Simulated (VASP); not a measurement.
# Ca2Ge: band edges, masses and strain, part 2 of 3

The runs below take Ca2Ge at its given cell and follow the band edges through several levels. The start is a computed cell from the Materials Project.

VASP 6.6.1, plane waves and PAW; the level of theory is named at each step.

So far, gap on the k-mesh (eV): step 2 (relaxation of the atoms) 0.545; step 7 (dielectric tensor, Born charges and zone-centre modes) 0.545.

**8. Bands on the mesh of the strain series**

The unstrained gap is taken on the mesh of the strained cells, so that mesh errors cancel.

The input, INCAR:

```
SYSTEM = Ca2Ge
PREC = Accurate
ENCUT = 410
EDIFF = 1E-06
NELM = 100
ISMEAR = 0
SIGMA = 0.02
LREAL = .FALSE.
ALGO = Normal
GGA = CA
NBANDS = 30
LORBIT = 11
LWAVE = .FALSE.
LCHARG = .FALSE.
KPAR = 4
ISIF = 2
```

The input, POSCAR:

```
Ca2Ge
1.0
    0.0000000000      3.5937050000      3.5937050000
    3.5937050000      0.0000000000      3.5937050000
    3.5937050000      3.5937050000      0.0000000000
Ca Ge
2 1
Direct
    0.7500000000      0.7500000000      0.7500000000
    0.2500000000      0.2500000000      0.2500000000
    0.0000000000      0.0000000000      0.0000000000
```

The input, KPOINTS:

```
Automatic mesh
0
Gamma
8 8 8
0 0 0
```

The input, KPOINTS_OPT:

```
Line mode
16
Line-mode
Reciprocal
  0.00000000   0.00000000   0.00000000 GAMMA
  0.50000000   0.00000000   0.50000000 X

  0.50000000   0.00000000   0.50000000 X
  0.50000000   0.25000000   0.75000000 W

  0.50000000   0.25000000   0.75000000 W
  0.37500000   0.37500000   0.75000000 K

  0.37500000   0.37500000   0.75000000 K
  0.00000000   0.00000000   0.00000000 GAMMA

  0.00000000   0.00000000   0.00000000 GAMMA
  0.50000000   0.50000000   0.50000000 L

  0.50000000   0.50000000   0.50000000 L
  0.62500000   0.25000000   0.62500000 U

  0.62500000   0.25000000   0.62500000 U
  0.50000000   0.25000000   0.75000000 W

  0.50000000   0.25000000   0.75000000 W
  0.50000000   0.50000000   0.50000000 L

  0.50000000   0.50000000   0.50000000 L
  0.37500000   0.37500000   0.75000000 K

  0.62500000   0.25000000   0.62500000 U
  0.50000000   0.00000000   0.50000000 X
```

Potentials, in the order of the species: Ca_sv and Ge_d (LDA family, release 64).

The run is started by

```bash
> mpirun -np 4 vasp_std
```

Wall time 2 min (4 MPI ranks of AMD EPYC 7R43, shared host); peak memory 0.8 GiB.

This step gave:

```
SCF cycles                        : 13
bands                             : 30
irreducible k-points              : 29
free energy (TOTEN)               : -11.53 eV
Fermi energy                      : 2.093 eV
pressure                          : -2.624 GPa
least gap on mesh and path        : 0.5448 eV
least direct gap on mesh and path : 0.5448 eV
valence top at k                  : 0.5, 0, 0.5
least direct gap at k             : 0.5, 0, 0.5
```

The electronic bands at the labelled points (eV, zero at the valence-band top; v1 is the highest filled band, c1 the lowest empty one):

| point | v4 | v3 | v2 | v1 | c1 | c2 | c3 | c4 |
| --- | --- | --- | --- | --- | --- | --- | --- | --- |
| Γ | -7.30 | -0.40 | -0.40 | -0.40 | 1.18 | 1.81 | 1.81 | 4.95 |
| 0.47 of the way | -7.00 | -1.48 | -0.22 | -0.22 | 1.55 | 2.07 | 3.00 | 3.27 |
| X | -6.58 | -1.99 | 0.00 | 0.00 | 0.54 | 1.64 | 2.45 | 3.81 |
| 0.53 of the way | -6.58 | -1.76 | -0.53 | -0.21 | 0.89 | 2.10 | 2.53 | 3.58 |
| W | -6.58 | -1.24 | -1.24 | -0.31 | 1.12 | 2.52 | 2.52 | 3.37 |
| 0.53 of the way | -6.59 | -1.52 | -0.97 | -0.17 | 1.05 | 2.37 | 2.61 | 3.30 |
| K | -6.60 | -1.60 | -0.93 | -0.01 | 0.97 | 2.31 | 2.64 | 3.26 |
| 0.53 of the way | -6.97 | -1.46 | -0.39 | -0.20 | 1.92 | 2.05 | 3.17 | 3.61 |
| Γ | -7.30 | -0.40 | -0.40 | -0.40 | 1.18 | 1.81 | 1.81 | 4.95 |
| 0.47 of the way | -7.07 | -1.34 | -0.26 | -0.26 | 1.97 | 1.97 | 2.62 | 3.80 |
| L | -6.75 | -1.95 | -0.08 | -0.08 | 2.40 | 2.40 | 2.52 | 2.91 |
| 0.53 of the way | -6.68 | -1.71 | -0.70 | -0.04 | 1.53 | 2.58 | 2.73 | 3.17 |
| U | -6.60 | -1.60 | -0.93 | -0.01 | 0.97 | 2.31 | 2.64 | 3.26 |
| 0.47 of the way | -6.59 | -1.52 | -0.97 | -0.17 | 1.05 | 2.37 | 2.61 | 3.30 |
| W | -6.58 | -1.24 | -1.24 | -0.31 | 1.12 | 2.52 | 2.52 | 3.37 |
| 0.53 of the way | -6.68 | -1.70 | -0.70 | -0.08 | 1.55 | 2.52 | 2.89 | 2.99 |
| L | -6.75 | -1.95 | -0.08 | -0.08 | 2.40 | 2.40 | 2.52 | 2.91 |
| 0.53 of the way | -6.68 | -1.71 | -0.70 | -0.04 | 1.53 | 2.58 | 2.73 | 3.17 |
| K | -6.60 | -1.60 | -0.93 | -0.01 | 0.97 | 2.31 | 2.64 | 3.26 |
| jump to U | -6.60 | -1.60 | -0.93 | -0.01 | 0.97 | 2.31 | 2.64 | 3.26 |
| 0.53 of the way | -6.58 | -1.90 | -0.32 | 0.00 | 0.68 | 1.86 | 2.49 | 3.67 |
| X | -6.58 | -1.99 | 0.00 | 0.00 | 0.54 | 1.64 | 2.45 | 3.81 |

Of the projections kept (Ca, Ge), the largest for each band there; the rest of the weight can lie on other orbitals:

| point | v4 | v3 | v2 | v1 | c1 | c2 | c3 | c4 |
| --- | --- | --- | --- | --- | --- | --- | --- | --- |
| Γ | Ge 0.94 | Ge 0.55 | Ge 0.55 | Ge 0.55 | Ge 0.73 | Ca 0.97 | Ca 0.97 | Ca 0.95 |
| X | Ge 0.95 | Ge 0.57 | Ge 0.76 | Ge 0.76 | Ca 0.94 | Ca 0.95 | Ca 1.00 | Ca 1.00 |
| W | Ge 0.95 | Ge 0.61 | Ge 0.61 | Ge 0.74 | Ca 0.75 | Ca 0.94 | Ca 0.94 | Ca 0.97 |
| K | Ge 0.95 | Ge 0.59 | Ge 0.66 | Ge 0.72 | Ca 0.87 | Ca 0.86 | Ca 0.99 | Ca 0.97 |
| Γ | Ge 0.94 | Ge 0.55 | Ge 0.55 | Ge 0.55 | Ge 0.73 | Ca 0.97 | Ca 0.97 | Ca 0.95 |
| L | Ge 0.94 | Ge 0.62 | Ge 0.63 | Ge 0.63 | Ca 0.96 | Ca 0.96 | Ca 0.74 | Ca 0.85 |

On this path the gap is direct, 0.54 eV, with the valence top at X and the conduction bottom at X.

**9. Strained cell, atoms relaxed, strain hydrostatic -0.5 %**

Strain can move atoms inside the cell where symmetry leaves them free, so a relaxation comes before the gap is read.

INCAR: that of step 8 with these lines changed.

```diff
@@ -10,3 +10,3 @@
 GGA = CA
-NBANDS = 30
+NBANDS = 23
 LORBIT = 11
@@ -15,2 +15,5 @@
 KPAR = 4
+IBRION = 2
+NSW = 30
 ISIF = 2
+EDIFFG = -0.003
```

The input, POSCAR:

```
Ca2Ge
1.0
    0.0000000000      3.5757364750      3.5757364750
    3.5757364750      0.0000000000      3.5757364750
    3.5757364750      3.5757364750      0.0000000000
Ca Ge
2 1
Direct
    0.7500000000      0.7500000000      0.7500000000
    0.2500000000      0.2500000000      0.2500000000
    0.0000000000      0.0000000000      0.0000000000
```

KPOINTS is that of step 8.

The run is started by

```bash
> mpirun -np 4 vasp_std
```

Wall time 28 s (4 MPI ranks); peak memory 0.64 GiB.

The forces vanish from the start, and no atom moves.

This step gave:

| Quantity | Value |
| --- | --- |
| bands | 23 |
| free energy (TOTEN) | -11.55 eV |
| Fermi energy | 2.263 eV |
| pressure | -2.154 GPa |
| valence top at k | 0.5, 0.5, 0 |
| least direct gap at k | 0.5, 0.5, 0 |
| gap on the k-mesh | 0.5258 eV |
| least direct gap on the k-mesh | 0.5258 eV |

**10. Bands of the strained cell, strain hydrostatic -0.5 %**

The gap is read at the strained, relaxed geometry.

INCAR: that of step 9 with these lines changed.

```diff
@@ -10,3 +10,3 @@
 GGA = CA
-NBANDS = 23
+NBANDS = 30
 LORBIT = 11
@@ -15,5 +15,2 @@
 KPAR = 4
-IBRION = 2
-NSW = 30
 ISIF = 2
-EDIFFG = -0.003
```

POSCAR is that of step 9.

KPOINTS is that of step 9.

KPOINTS_OPT is that of step 8.

The run is started by

```bash
> mpirun -np 4 vasp_std
```

It took 2 min on 4 MPI ranks; peak memory 0.81 GiB; 8 min of CPU time.

Numbers from this step:

| Property | Result |
| --- | --- |
| bands | 30 |
| Fermi energy | 2.229 eV |
| pressure | -2.147 GPa |
| least gap on mesh and path | 0.5258 eV |
| least direct gap on mesh and path | 0.5258 eV |
| valence top at k | 0.5, 0, 0.5 |
| least direct gap at k | 0.5, 0, 0.5 |

Electronic bands along the path, in eV, zero at the valence-band top; v1 is the highest filled band, c1 the lowest empty one:

```
          point     v4     v3     v2     v1    c1    c2    c3    c4
              Γ  -7.34  -0.43  -0.43  -0.43  1.23  1.80  1.80  5.00
0.47 of the way  -7.02  -1.50  -0.23  -0.23  1.55  2.06  3.03  3.33
              X  -6.60  -2.01   0.00   0.00  0.53  1.66  2.45  3.84
0.47 of the way  -6.60  -1.84  -0.44  -0.18  0.81  2.03  2.52  3.65
              W  -6.60  -1.25  -1.25  -0.31  1.10  2.53  2.53  3.39
0.53 of the way  -6.61  -1.54  -0.98  -0.17  1.04  2.39  2.62  3.32
              K  -6.61  -1.62  -0.93  -0.01  0.95  2.33  2.65  3.28
0.53 of the way  -7.00  -1.48  -0.41  -0.22  1.91  2.05  3.21  3.65
              Γ  -7.34  -0.43  -0.43  -0.43  1.23  1.80  1.80  5.00
0.53 of the way  -7.04  -1.50  -0.24  -0.24  2.02  2.02  2.81  3.72
              L  -6.77  -1.97  -0.09  -0.09  2.40  2.40  2.57  2.92
0.53 of the way  -6.70  -1.73  -0.71  -0.05  1.53  2.59  2.75  3.19
              U  -6.61  -1.62  -0.93  -0.01  0.95  2.33  2.65  3.28
0.47 of the way  -6.61  -1.54  -0.98  -0.17  1.04  2.39  2.62  3.32
              W  -6.60  -1.25  -1.25  -0.31  1.10  2.53  2.53  3.39
0.47 of the way  -6.68  -1.65  -0.82  -0.10  1.43  2.55  2.83  3.04
              L  -6.77  -1.97  -0.09  -0.09  2.40  2.40  2.57  2.92
0.47 of the way  -6.71  -1.78  -0.60  -0.06  1.65  2.55  2.80  3.23
              K  -6.61  -1.62  -0.93  -0.01  0.95  2.33  2.65  3.28
      jump to U  -6.61  -1.62  -0.93  -0.01  0.95  2.33  2.65  3.28
0.53 of the way  -6.60  -1.93  -0.33   0.00  0.67  1.87  2.49  3.70
              X  -6.60  -2.01   0.00   0.00  0.53  1.66  2.45  3.84
```

Of the projections kept (Ca, Ge), the largest for each band there; the rest of the weight can lie on other orbitals:

| point | v4 | v3 | v2 | v1 | c1 | c2 | c3 | c4 |
| --- | --- | --- | --- | --- | --- | --- | --- | --- |
| Γ | Ge 0.94 | Ge 0.55 | Ge 0.55 | Ge 0.55 | Ge 0.74 | Ca 0.97 | Ca 0.97 | Ca 0.95 |
| X | Ge 0.94 | Ge 0.57 | Ge 0.76 | Ge 0.76 | Ca 0.94 | Ca 0.95 | Ca 1.00 | Ca 1.00 |
| W | Ge 0.94 | Ge 0.61 | Ge 0.61 | Ge 0.74 | Ca 0.74 | Ca 0.94 | Ca 0.94 | Ca 0.97 |
| K | Ge 0.94 | Ge 0.59 | Ge 0.66 | Ge 0.71 | Ca 0.87 | Ca 0.86 | Ca 0.99 | Ca 0.97 |
| Γ | Ge 0.94 | Ge 0.55 | Ge 0.55 | Ge 0.55 | Ge 0.74 | Ca 0.97 | Ca 0.97 | Ca 0.95 |
| L | Ge 0.94 | Ge 0.61 | Ge 0.63 | Ge 0.63 | Ca 0.96 | Ca 0.96 | Ca 0.74 | Ca 0.84 |

On this path the gap is direct, 0.53 eV, with the valence top at X and the conduction bottom at X.

**11. Strained cell, atoms relaxed, strain hydrostatic 0.5 %**

INCAR: that of step 10 with these lines changed.

```diff
@@ -10,3 +10,3 @@
 GGA = CA
-NBANDS = 30
+NBANDS = 23
 LORBIT = 11
@@ -15,2 +15,5 @@
 KPAR = 4
+IBRION = 2
+NSW = 30
 ISIF = 2
+EDIFFG = -0.003
```

The input, POSCAR:

```
Ca2Ge
1.0
    0.0000000000      3.6116735250      3.6116735250
    3.6116735250      0.0000000000      3.6116735250
    3.6116735250      3.6116735250      0.0000000000
Ca Ge
2 1
Direct
    0.7500000000      0.7500000000      0.7500000000
    0.2500000000      0.2500000000      0.2500000000
    0.0000000000      0.0000000000      0.0000000000
```

KPOINTS is that of step 10.

The run is started by

```bash
> mpirun -np 4 vasp_std
```

Run time: 26 s. Hardware: 4 MPI ranks; peak memory 0.67 GiB; 1.7 min of CPU time.

The forces vanish from the start, and no atom moves.

**12. Bands of the strained cell, strain hydrostatic 0.5 %**

INCAR: that of step 11 with these lines changed.

```diff
@@ -10,3 +10,3 @@
 GGA = CA
-NBANDS = 23
+NBANDS = 30
 LORBIT = 11
@@ -15,5 +15,2 @@
 KPAR = 4
-IBRION = 2
-NSW = 30
 ISIF = 2
-EDIFFG = -0.003
```

POSCAR is that of step 11.

KPOINTS is that of step 11.

KPOINTS_OPT is that of step 10.

The run is started by

```bash
> mpirun -np 4 vasp_std
```

The job ended after 1.9 min (4 MPI ranks; peak memory 0.83 GiB; 7.7 min of CPU time).

Electronic bands along the path, in eV, zero at the valence-band top; v1 is the highest filled band, c1 the lowest empty one:

| point | v4 | v3 | v2 | v1 | c1 | c2 | c3 | c4 |
| --- | --- | --- | --- | --- | --- | --- | --- | --- |
| Γ | -7.27 | -0.38 | -0.38 | -0.38 | 1.13 | 1.82 | 1.82 | 4.90 |
| 0.47 of the way | -6.97 | -1.46 | -0.20 | -0.20 | 1.56 | 2.07 | 2.96 | 3.21 |
| X | -6.57 | -1.97 | 0.00 | 0.00 | 0.56 | 1.63 | 2.44 | 3.79 |
| 0.53 of the way | -6.57 | -1.75 | -0.53 | -0.20 | 0.90 | 2.08 | 2.53 | 3.55 |
| W | -6.56 | -1.23 | -1.23 | -0.31 | 1.14 | 2.51 | 2.51 | 3.35 |
| 0.47 of the way | -6.57 | -1.48 | -0.98 | -0.19 | 1.08 | 2.38 | 2.59 | 3.29 |
| K | -6.58 | -1.59 | -0.92 | 0.00 | 0.98 | 2.30 | 2.63 | 3.25 |
| 0.53 of the way | -6.95 | -1.44 | -0.38 | -0.18 | 1.92 | 2.05 | 3.12 | 3.57 |
| Γ | -7.27 | -0.38 | -0.38 | -0.38 | 1.13 | 1.82 | 1.82 | 4.90 |
| 0.47 of the way | -7.04 | -1.32 | -0.24 | -0.24 | 1.98 | 1.98 | 2.57 | 3.76 |
| L | -6.73 | -1.93 | -0.06 | -0.06 | 2.39 | 2.39 | 2.47 | 2.90 |
| 0.47 of the way | -6.67 | -1.75 | -0.58 | -0.04 | 1.66 | 2.54 | 2.76 | 3.20 |
| U | -6.58 | -1.59 | -0.92 | 0.00 | 0.98 | 2.30 | 2.63 | 3.25 |
| 0.53 of the way | -6.57 | -1.48 | -0.98 | -0.19 | 1.08 | 2.38 | 2.59 | 3.29 |
| W | -6.56 | -1.23 | -1.23 | -0.31 | 1.14 | 2.51 | 2.51 | 3.35 |
| 0.47 of the way | -6.64 | -1.62 | -0.80 | -0.08 | 1.45 | 2.52 | 2.80 | 3.01 |
| L | -6.73 | -1.93 | -0.06 | -0.06 | 2.39 | 2.39 | 2.47 | 2.90 |
| 0.47 of the way | -6.67 | -1.75 | -0.58 | -0.04 | 1.66 | 2.54 | 2.76 | 3.20 |
| K | -6.58 | -1.59 | -0.92 | 0.00 | 0.98 | 2.30 | 2.63 | 3.25 |
| jump to U | -6.58 | -1.59 | -0.92 | 0.00 | 0.98 | 2.30 | 2.63 | 3.25 |
| 0.53 of the way | -6.57 | -1.88 | -0.32 | 0.00 | 0.70 | 1.85 | 2.48 | 3.65 |
| X | -6.57 | -1.97 | 0.00 | 0.00 | 0.56 | 1.63 | 2.44 | 3.79 |

Of the projections kept (Ca, Ge), the largest for each band there; the rest of the weight can lie on other orbitals:

| point | v4 | v3 | v2 | v1 | c1 | c2 | c3 | c4 |
| --- | --- | --- | --- | --- | --- | --- | --- | --- |
| Γ | Ge 0.94 | Ge 0.55 | Ge 0.55 | Ge 0.55 | Ge 0.73 | Ca 0.97 | Ca 0.97 | Ca 0.95 |
| X | Ge 0.95 | Ge 0.57 | Ge 0.77 | Ge 0.77 | Ca 0.94 | Ca 0.95 | Ca 1.00 | Ca 0.99 |
| W | Ge 0.95 | Ge 0.61 | Ge 0.61 | Ge 0.75 | Ca 0.75 | Ca 0.94 | Ca 0.94 | Ca 0.97 |
| K | Ge 0.95 | Ge 0.59 | Ge 0.66 | Ge 0.72 | Ca 0.88 | Ca 0.86 | Ca 0.99 | Ca 0.98 |
| Γ | Ge 0.94 | Ge 0.55 | Ge 0.55 | Ge 0.55 | Ge 0.73 | Ca 0.97 | Ca 0.97 | Ca 0.95 |
| L | Ge 0.95 | Ge 0.62 | Ge 0.63 | Ge 0.63 | Ca 0.96 | Ca 0.96 | Ca 0.73 | Ca 0.85 |

On this path the gap is direct, 0.56 eV, with the valence top at X and the conduction bottom at X.

**13. Strained cell, atoms relaxed, strain along x -0.5 %**

INCAR: that of step 12 with these lines changed.

```diff
@@ -10,3 +10,3 @@
 GGA = CA
-NBANDS = 30
+NBANDS = 23
 LORBIT = 11
@@ -15,2 +15,5 @@
 KPAR = 4
+IBRION = 2
+NSW = 30
 ISIF = 2
+EDIFFG = -0.003
```

The input, POSCAR:

```
Ca2Ge
1.0
    0.0000000000      3.5937050000      3.5937050000
    3.5757364750      0.0000000000      3.5937050000
    3.5757364750      3.5937050000      0.0000000000
Ca Ge
2 1
Direct
    0.7500000000      0.7500000000      0.7500000000
    0.2500000000      0.2500000000      0.2500000000
    0.0000000000      0.0000000000      0.0000000000
```

KPOINTS is that of step 12.

The run is started by

```bash
> mpirun -np 4 vasp_std
```

Elapsed: 57 s, on 4 MPI ranks; peak memory 0.78 GiB; 3.8 min of CPU time.

The run keeps the 16 symmetry operations of its start, so it cannot find a distortion of lower symmetry.

The forces vanish from the start, and no atom moves.

**14. Bands of the strained cell, strain along x -0.5 %**

INCAR: that of step 13 with these lines changed.

```diff
@@ -10,3 +10,3 @@
 GGA = CA
-NBANDS = 23
+NBANDS = 30
 LORBIT = 11
@@ -15,5 +15,2 @@
 KPAR = 4
-IBRION = 2
-NSW = 30
 ISIF = 2
-EDIFFG = -0.003
```

POSCAR is that of step 13.

KPOINTS is that of step 13.

The input, KPOINTS_OPT:

```
Line mode
16
Line-mode
Reciprocal
  0.00000000   0.00000000   0.00000000 GAMMA
  0.50000000   0.00000000   0.50000000 X

  0.50000000   0.00000000   0.50000000 X
  0.75251888   0.25251888   0.50000000 Y

  0.75251888   0.25251888   0.50000000 Y
  0.75251888   0.37625944   0.37625944 S

  0.75251888   0.37625944   0.37625944 S
  0.00000000   0.00000000   0.00000000 GAMMA

  0.00000000   0.00000000   0.00000000 GAMMA
  0.00000000  -0.50000000  -0.50000000 Z

  0.00000000  -0.50000000  -0.50000000 Z
  0.24748112  -0.37625944  -0.37625944 S1

  0.24748112  -0.37625944  -0.37625944 S1
  0.50000000   0.00000000   0.00000000 N

  0.50000000   0.00000000   0.00000000 N
  0.50000000  -0.25000000   0.25000000 P

  0.50000000  -0.25000000   0.25000000 P
  0.24748112  -0.50000000  -0.25251888 Y1

  0.24748112  -0.50000000  -0.25251888 Y1
  0.00000000  -0.50000000  -0.50000000 Z

  0.50000000   0.00000000   0.50000000 X
  0.50000000  -0.25000000   0.25000000 P
```

The run is started by

```bash
> mpirun -np 4 vasp_std
```

Elapsed: 2.8 min, on 4 MPI ranks; peak memory 1.1 GiB; 11 min of CPU time.

The run ends at a pressure of -2.47 GPa.

**15. Strained cell, atoms relaxed, strain along x 0.5 %**

INCAR: that of step 14 with these lines changed.

```diff
@@ -10,3 +10,3 @@
 GGA = CA
-NBANDS = 30
+NBANDS = 23
 LORBIT = 11
@@ -15,2 +15,5 @@
 KPAR = 4
+IBRION = 2
+NSW = 30
 ISIF = 2
+EDIFFG = -0.003
```

The input, POSCAR:

```
Ca2Ge
1.0
    0.0000000000      3.5937050000      3.5937050000
    3.6116735250      0.0000000000      3.5937050000
    3.6116735250      3.5937050000      0.0000000000
Ca Ge
2 1
Direct
    0.7500000000      0.7500000000      0.7500000000
    0.2500000000      0.2500000000      0.2500000000
    0.0000000000      0.0000000000      0.0000000000
```

KPOINTS is that of step 14.

The run is started by

```bash
> mpirun -np 4 vasp_std
```

The job ended after 67 s (4 MPI ranks; peak memory 0.8 GiB).

The forces vanish from the start, and no atom moves.

**16. Bands of the strained cell, strain along x 0.5 %**

INCAR: that of step 15 with these lines changed.

```diff
@@ -10,3 +10,3 @@
 GGA = CA
-NBANDS = 23
+NBANDS = 30
 LORBIT = 11
@@ -15,5 +15,2 @@
 KPAR = 4
-IBRION = 2
-NSW = 30
 ISIF = 2
-EDIFFG = -0.003
```

POSCAR is that of step 15.

KPOINTS is that of step 15.

The input, KPOINTS_OPT:

```
Line mode
16
Line-mode
Reciprocal
  0.00000000   0.00000000   0.00000000 GAMMA
 -0.50000000  -0.50000000   0.00000000 X

 -0.50000000  -0.50000000   0.00000000 X
 -0.74751863  -0.50000000  -0.24751863 Y

 -0.74751863  -0.50000000  -0.24751863 Y
 -0.74751863  -0.37375931  -0.37375931 S

 -0.74751863  -0.37375931  -0.37375931 S
  0.00000000   0.00000000   0.00000000 GAMMA

  0.00000000   0.00000000   0.00000000 GAMMA
  0.00000000   0.50000000   0.50000000 Z

  0.00000000   0.50000000   0.50000000 Z
 -0.25248137   0.37375931   0.37375931 S1

 -0.25248137   0.37375931   0.37375931 S1
 -0.50000000   0.00000000   0.00000000 N

 -0.50000000   0.00000000   0.00000000 N
 -0.50000000  -0.25000000   0.25000000 P

 -0.50000000  -0.25000000   0.25000000 P
 -0.25248137   0.24751863   0.50000000 Y1

 -0.25248137   0.24751863   0.50000000 Y1
  0.00000000   0.50000000   0.50000000 Z

 -0.50000000  -0.50000000   0.00000000 X
 -0.50000000  -0.25000000   0.25000000 P
```

The run is started by

```bash
> mpirun -np 4 vasp_std
```

Elapsed: 3.1 min, on 4 MPI ranks; peak memory 1.1 GiB.

The run ends at a pressure of -2.77 GPa.

[end of part 2 of 3]

[Lines on the potential files, build, host, timing and source positions are cut from VASP's logs without a mark.]

[Logs are printed without paths, hosts, clocks, repeated set-up lines and the standing remarks that a program may print on its own settings, such as how far it seeks lower states.]

[Hosts, paths, dates, database ids (printed as entryN), source tags and the programs' standing remarks are cut or masked in the printed files.]

[In band tables of VASP the shares of atoms and orbitals are scaled to a sum of 1 inside the atoms' spheres.]
